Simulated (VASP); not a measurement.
# NbS2Br2 (C2/m) in VASP: single point with PBEsol

Aim: the single point of NbS2Br2 with PBEsol.

Program: VASP 6.6.1. These are calculated values, not measurements. Logs are shortened: lines on timing, memory, paths and dates and some standing lists are left out, and cuts for length are marked.

**1. The cell of the first run**

It takes space group C2/m (No. 12, monoclinic). Conventional cell: a = 6.664 Å, b = 11.450 Å, c = 7.153 Å, α = 90.00°, β = 109.52°, γ = 90.00°. Nb (site symmetry 2) has 4 S at 2.49 to 2.50 Å and 4 Br at 2.75 to 2.78 Å and 1 Nb at 2.88 Å within 3.3 Å. Within 2.7 Å of S (site symmetry m) lie 1 S at 2.01 Å and 2 Nb at 2.50 Å. Within 2.7 Å of S (site symmetry m) lie 1 S at 2.01 Å and 2 Nb at 2.49 Å. Within 3.7 Å of Br (site symmetry 1) lie 2 Nb at 2.75 to 2.78 Å and 5 S at 3.31 to 3.67 Å and 3 Br at 3.38 to 3.49 Å.

**2. Single point, PBEsol**

INCAR reads:

```
SYSTEM = NbS2Br2
PREC = Accurate ; ENCUT = 500
EDIFF = 1E-6 ; ISMEAR = 0
SIGMA = 0.1 ; LREAL = .False.
LASPH = .True. ; NELM = 120
ALGO = Normal ; ISIF = 2
LWAVE = .False. ; LCHARG = .False.
GGA = PS ; NBANDS = 50
GGA_COMPAT = .False.
```

KPOINTS reads:

```
Automatic mesh
0
Gamma
  4 4 4
  0 0 0
```

POSCAR reads:

```
NbS2Br2
1.0
    3.3321806015     -5.7252221200      0.0000000000
    3.3321806015      5.7252221200      0.0000000000
   -2.3905001605      0.0000000000      6.7422578548
Nb S Br
2 4 4
Direct
    0.8742568500      0.1257431500      0.0000000000
    0.1257431500      0.8742568500      0.0000000000
    0.8613891300      0.8613891300      0.6979670700
    0.1386108700      0.1386108700      0.3020329300
    0.3215162700      0.3215162700      0.1290243500
    0.6784837300      0.6784837300      0.8709756500
    0.5648917500      0.9733275400      0.2297744500
    0.9733275400      0.5648917500      0.2297744500
    0.4351082500      0.0266724600      0.7702255500
    0.0266724600      0.4351082500      0.7702255500
```

Potentials or basis: VASP PAW PBE potentials, release 64 (Nb_sv, S, Br).

Run with:

```
cat potpaw_PBE.64/Nb_sv/POTCAR potpaw_PBE.64/S/POTCAR potpaw_PBE.64/Br/POTCAR > POTCAR
mpirun -np 1 vasp_std > vasp.out
```

OUTCAR:

```text
SYSTEM = NbS2Br2
   PREC = Accurate
   ENCUT = 500
   EDIFF = 1E-6
   ISMEAR = 0
   LREAL = .False.
   LASPH = .True.
   NELM = 120
   ISIF = 2
   GGA = PS

 ion  position               nearest neighbor table
   1  0.874  0.126  0.000-   5 2.49   6 2.49   3 2.50   4 2.50   7 2.75  10 2.75   9 2.78   8 2.78
                             2 2.88
   2  0.126  0.874  0.000-   5 2.49   6 2.49   3 2.50   4 2.50   8 2.75   9 2.75   7 2.78  10 2.78
                             1 2.88
   3  0.861  0.861  0.698-   6 2.01   2 2.50   1 2.50
   4  0.139  0.139  0.302-   5 2.01   2 2.50   1 2.50
   5  0.322  0.322  0.129-   4 2.01   2 2.49   1 2.49
   6  0.678  0.678  0.871-   3 2.01   2 2.49   1 2.49
   7  0.565  0.973  0.230-   1 2.75   2 2.78
   8  0.973  0.565  0.230-   2 2.75   1 2.78
   9  0.435  0.027  0.770-   2 2.75   1 2.78
  10  0.027  0.435  0.770-   1 2.75   2 2.78

  LATTYP: Found a base centered monoclinic cell.
 ALAT       =     6.6643612030
 B/A-ratio  =     1.7181608096
 C/A-ratio  =     1.0733958841
 COS(beta)  =    -0.3341722048

  Lattice vectors:

 A1 = (   3.3321806015,  -5.7252221200,   0.0000000000)
 A2 = (   3.3321806015,   5.7252221200,   0.0000000000)
 A3 = (  -2.3905001605,   0.0000000000,   6.7422578548)

Analysis of symmetry for initial positions (statically):
=====================================================================
 Subroutine PRICEL returns:
 Original cell was already a primitive cell.

 Routine SETGRP: Setting up the symmetry group for a
 base centered monoclinic supercell.

 Subroutine GETGRP returns: Found  4 space group operations
 (whereof  4 operations were pure point group operations)
 out of a pool of  4 trial point group operations.

The static configuration has the point symmetry C_2h.

Analysis of symmetry for dynamics (positions and initial velocities):
=====================================================================
 Subroutine PRICEL returns:
 Original cell was already a primitive cell.

 Routine SETGRP: Setting up the symmetry group for a
 base centered monoclinic supercell.

 Subroutine GETGRP returns: Found  4 space group operations
 (whereof  4 operations were pure point group operations)
 out of a pool of  4 trial point group operations.

The dynamic configuration has the point symmetry C_2h.

 Subroutine INISYM returns: Found  4 space group operations
 (whereof  4 operations are pure point group operations),
 and found     1 'primitive' translations

----------------------------------------------------------------------------------------

                                     Primitive cell

  volume of cell :     257.2505

  direct lattice vectors                    reciprocal lattice vectors
     3.332180602 -5.725222120  0.000000000     0.150051891 -0.087332856  0.053201624
     3.332180602  5.725222120  0.000000000     0.150051891  0.087332856  0.053201624
    -2.390500160  0.000000000  6.742257855     0.000000000  0.000000000  0.148318267

  length of vectors
     6.624318522  6.624318522  7.153497886     0.181584720  0.181584720  0.148318267

  position of ions in fractional coordinates (direct lattice)
     0.874256850  0.125743150  0.000000000
     0.125743150  0.874256850  0.000000000
     0.861389130  0.861389130  0.697967070
     0.138610870  0.138610870  0.302032930
     0.321516270  0.321516270  0.129024350
     0.678483730  0.678483730  0.870975650
     0.564891750  0.973327540  0.229774450
     0.973327540  0.564891750  0.229774450
     0.435108250  0.026672460  0.770225550
     0.026672460  0.435108250  0.770225550

  ion indices of the primitive-cell ions
   primitive index   ion index
                 1           1
                 2           2
                 3           3
                 4           4
                 5           5
                 6           6
                 7           7
                 8           8
                 9           9
                10          10

----------------------------------------------------------------------------------------

 KPOINTS: Automatic mesh

Automatic generation of k-mesh.
 Grid dimensions read from file:
 generate k-points for:    4    4    4

 Generating k-lattice:

  Cartesian coordinates                     Fractional coordinates (reciprocal lattice)
     0.037512973 -0.021833214  0.013300406     0.250000000  0.000000000  0.000000000
     0.037512973  0.021833214  0.013300406     0.000000000  0.250000000  0.000000000
     0.000000000  0.000000000  0.037079567     0.000000000  0.000000000  0.250000000

  Length of vectors
     0.045396180  0.045396180  0.037079567

  Shift w.r.t. Gamma in fractional coordinates (k-lattice)
     0.000000000  0.000000000  0.000000000

 Subroutine IBZKPT returns following result:
 ===========================================

 Found     24 irreducible k-points:

 Following reciprocal coordinates:
            Coordinates               Weight
  0.000000  0.000000  0.000000      1.000000
  0.250000  0.000000  0.000000      4.000000
  0.500000  0.000000  0.000000      2.000000
  0.250000  0.250000  0.000000      2.000000
  0.500000  0.250000  0.000000      4.000000
 -0.250000  0.250000  0.000000      2.000000
[... 16 lines left out ...]
 -0.250000  0.250000  0.500000      2.000000
  0.500000  0.500000  0.500000      1.000000
   k-points           NKPTS =     24   k-points in BZ     NKDIM =     24   number of bands    NBANDS=     50
   number of dos      NEDOS =    301   number of ions     NIONS =     10
   total plane-waves  NPLWV = 124416
   dimension x,y,z NGX =    48 NGY =   48 NGZ =   54
   dimension x,y,z NGXF=    96 NGYF=   96 NGZF=  108
   ions per type =               2   4   4
   NGX,Y,Z   is equivalent  to a cutoff of  12.05, 12.05, 12.55 a.u.
   NGXF,Y,Z  is equivalent  to a cutoff of  24.09, 24.09, 25.10 a.u.
 SYSTEM =  NbS2Br2
   PREC   = accura    normal or accurate (medium, high low for compatibility)
   ISTART =      0    job   : 0-new  1-cont  2-samecut
   ICHARG =      2    charge: 1-file 2-atom 10-const
   ISPIN  =      1    spin polarized calculation?
   LNONCOLLINEAR =      F non collinear calculations
   LSORBIT =      F    spin-orbit coupling
   LASPH  =      T    aspherical Exc in radial PAW
   ENCUT  =  500.0 eV  36.75 Ry    6.06 a.u.  12.08 12.08 13.04*2*pi/ulx,y,z
   NELM   =    120;   NELMIN=  2; NELMDL= -5     # of ELM steps
   EDIFF  = 0.1E-05   stopping-criterion for ELM
   LREAL  =      F    real-space projection
   EDIFFG = 0.1E-04   stopping-criterion for IOM
   NSW    =      0    number of steps for IOM
   IBRION =     -1    ionic relax: 0-MD 1-quasi-New 2-CG
   NFREE  =      0    steps in history (QN), initial steepest desc. (CG)
   ISIF   =      2    stress and relaxation
   ISYM   =      2    0-nonsym 1-usesym 2-fastsym
   POTIM  = 0.5000    time-step for ionic-motion
   TEBEG  =    0.0;   TEEND  =   0.0 temperature during run
   PSTRESS=    0.0 pullay stress
   NELECT =      78.0000    total number of electrons
   NUPDOWN=      -1.0000    fix difference up-down
   EMIN   =  10.00;   EMAX   =-10.00  energy-range for DOS
   EFERMI =   0.00;   METHOD = LEGACY
   ISMEAR =     0;   SIGMA  =   0.10  broadening in eV -4-tet -1-fermi 0-gaus
   EFERMI_NEDOS =   21; number of points for ismear=-14 and -15
   IALGO  =     38    algorithm
   IMIX   =      4    mixing-type and parameters
     AMIX     =   0.40;   BMIX     =  1.00
     AMIX_MAG =   1.60;   BMIX_MAG =  1.00
  volume/ion in A,a.u.               =      25.73       173.60
  Fermi-wavevector in a.u.,A,eV,Ry     =   1.099818  2.078355 16.457612  1.209600
  Thomas-Fermi vector in A             =   2.236219
   LORBIT       =      0    0 simple, 1 ext, 2 COOP (PROOUT), +10 PAW based schemes
   GGA     = PS    functional components
   LHFCALC =     F    Hartree Fock is set to
   AEXX    =    0.0000 exact exchange contribution
   IVDW    =     0    specifies the selected vdW correction
   LEPSILON=     F    determine dielectric tensor
   LRPA    =     F    only Hartree local field effects (RPA)
 non-spin polarized calculation
 Gauss-broadening in eV      SIGMA  =   0.10
  energy-cutoff  :      500.00
  volume of cell :      257.25
 maximum number of plane-waves:      6558
   NGX = 25   NGY = 25   NGZ = 27

 number of electron      77.9999995 magnetization

 Free energy of the ion-electron system (eV)
  ---------------------------------------------------
  ext. energy  EPLUGINS =         0.00000000
  ---------------------------------------------------
  free energy    TOTEN  =       -55.87572942 eV

  energy without entropy =      -55.87572942  energy(sigma->0) =      -55.87572942

 E-fermi :   3.6349     XC(G=0):  -9.0592

 val. band max:        3.1652611303   @ k =   0.5000   0.5000   0.5000
 cond. band min:       4.5560806864   @ k =   0.5000   0.5000   0.5000
 fundamental gap:      1.3908195561
 Fermi energy:         3.6348536812

 k-point     1 :       0.0000    0.0000    0.0000
  band No.  band energies     occupation
      1     -51.9980      2.00000
      2     -51.9460      2.00000
      3     -28.2651      2.00000
      4     -28.2016      2.00000
      5     -28.1428      2.00000
      6     -28.1234      2.00000
[... 42 lines left out ...]
     49       6.7854      0.00000
     50       7.5002      0.00000

 k-point     2 :       0.2500    0.0000    0.0000
  band No.  band energies     occupation
      1     -51.9979      2.00000
      2     -51.9461      2.00000
      3     -28.2635      2.00000
      4     -28.2021      2.00000
      5     -28.1420      2.00000
      6     -28.1243      2.00000
[... 42 lines left out ...]
     49       6.8071      0.00000
     50       7.3925      0.00000

 k-point     3 :       0.5000    0.0000    0.0000
  band No.  band energies     occupation
      1     -51.9978      2.00000
      2     -51.9462      2.00000
      3     -28.2619      2.00000
      4     -28.2028      2.00000
      5     -28.1409      2.00000
      6     -28.1256      2.00000
[... 42 lines left out ...]
     49       6.7373      0.00000
     50       7.4501      0.00000

 k-point     4 :       0.2500    0.2500    0.0000
  band No.  band energies     occupation
      1     -51.9978      2.00000
      2     -51.9462      2.00000
      3     -28.2621      2.00000
      4     -28.2026      2.00000
      5     -28.1410      2.00000
      6     -28.1255      2.00000
[... 999 lines left out ...]
 k-point    23 :      -0.2500    0.2500    0.5000
  band No.  band energies     occupation
      1     -51.9978      2.00000
      2     -51.9462      2.00000
      3     -28.2618      2.00000
      4     -28.2029      2.00000
      5     -28.1417      2.00000
      6     -28.1248      2.00000
[... 42 lines left out ...]
     49       7.0476      0.00000
     50       7.1448      0.00000

 k-point    24 :       0.5000    0.5000    0.5000
  band No.  band energies     occupation
      1     -51.9976      2.00000
      2     -51.9464      2.00000
      3     -28.2585      2.00000
      4     -28.2043      2.00000
      5     -28.1394      2.00000
      6     -28.1274      2.00000
[... 42 lines left out ...]
     49       7.2290      0.00000
     50       7.2797      0.00000

------------------------ aborting loop because EDIFF is reached ----------------------------------------

  FORCE on cell =-STRESS in cart. coord.  units (eV):
  Direction    XX          YY          ZZ          XY          YZ          ZX
  --------------------------------------------------------------------------------------
  -------------------------------------------------------------------------------------
  Total       -3.8383704     -4.6156808     -3.3527886      0.0000000      0.0000000     -0.5295004
  in kB      -23.9056877    -28.7468410    -20.8814443      0.0000000      0.0000000     -3.2977719
  external PRESSURE =     -24.5113243 kB  Pullay stress =       0.0000000 kB

 VOLUME and BASIS-vectors are now :
 -----------------------------------------------------------------------------
  energy-cutoff  :      500.00
  volume of cell :      257.25
      direct lattice vectors                 reciprocal lattice vectors
     3.332180602 -5.725222120  0.000000000     0.150051891 -0.087332856  0.053201624
     3.332180602  5.725222120  0.000000000     0.150051891  0.087332856  0.053201624
    -2.390500160  0.000000000  6.742257855     0.000000000  0.000000000  0.148318267

 POSITION                                       TOTAL-FORCE (eV/Angst)
 -----------------------------------------------------------------------------------
      3.33218     -4.28541      0.00000        -0.000000     -0.093380      0.000000
      3.33218      4.28541      0.00000        -0.000000      0.093380      0.000000
      4.07212      0.00000      4.70587         0.242625     -0.000000      0.273771
      0.20174      0.00000      2.03638        -0.242625     -0.000000     -0.273771
      1.83427      0.00000      0.86992        -0.145332     -0.000000     -0.296183
      2.43959      0.00000      5.87234         0.145332     -0.000000      0.296183
      4.57635      2.33839      1.54920         0.104822      0.053087     -0.290008
      4.57635     -2.33839      1.54920         0.104822     -0.053087     -0.290008
     -0.30249     -2.33839      5.19306        -0.104822     -0.053087      0.290008
     -0.30249      2.33839      5.19306        -0.104822      0.053087      0.290008
 -----------------------------------------------------------------------------------
    total drift:                                0.000000      0.000000      0.000000

  FREE ENERGIE OF THE ION-ELECTRON SYSTEM (eV)
  ---------------------------------------------------
  free  energy   TOTEN  =       -55.8757294212 eV

  energy  without entropy=      -55.8757294212  energy(sigma->0) =      -55.87572942
```

Wall time 9.4 min (1 thread of Intel Xeon 8481C, shared host); peak memory 0.47 GiB.

Results:

- Free energy: -55.8757 eV
- Pressure: -2.5 GPa
- Largest force: 0.366 eV/Å
- Band gap on the k mesh: 1.39 eV

Forces on the atoms (eV/Å):
```
Nb   0.000 -0.093  0.000
Nb   0.000  0.093  0.000
S    0.243  0.000  0.274
S   -0.243  0.000 -0.274
S   -0.145  0.000 -0.296
S    0.145  0.000  0.296
Br   0.105  0.053 -0.290
Br   0.105 -0.053 -0.290
Br  -0.105 -0.053  0.290
Br  -0.105  0.053  0.290
```

Stress tensor (GPa, compression positive):
```
-2.39  0.00 -0.33
 0.00 -2.87  0.00
-0.33  0.00 -2.09
```

Caveat: the PAW data sets were made with another functional, which shifts forces and pressure a little.
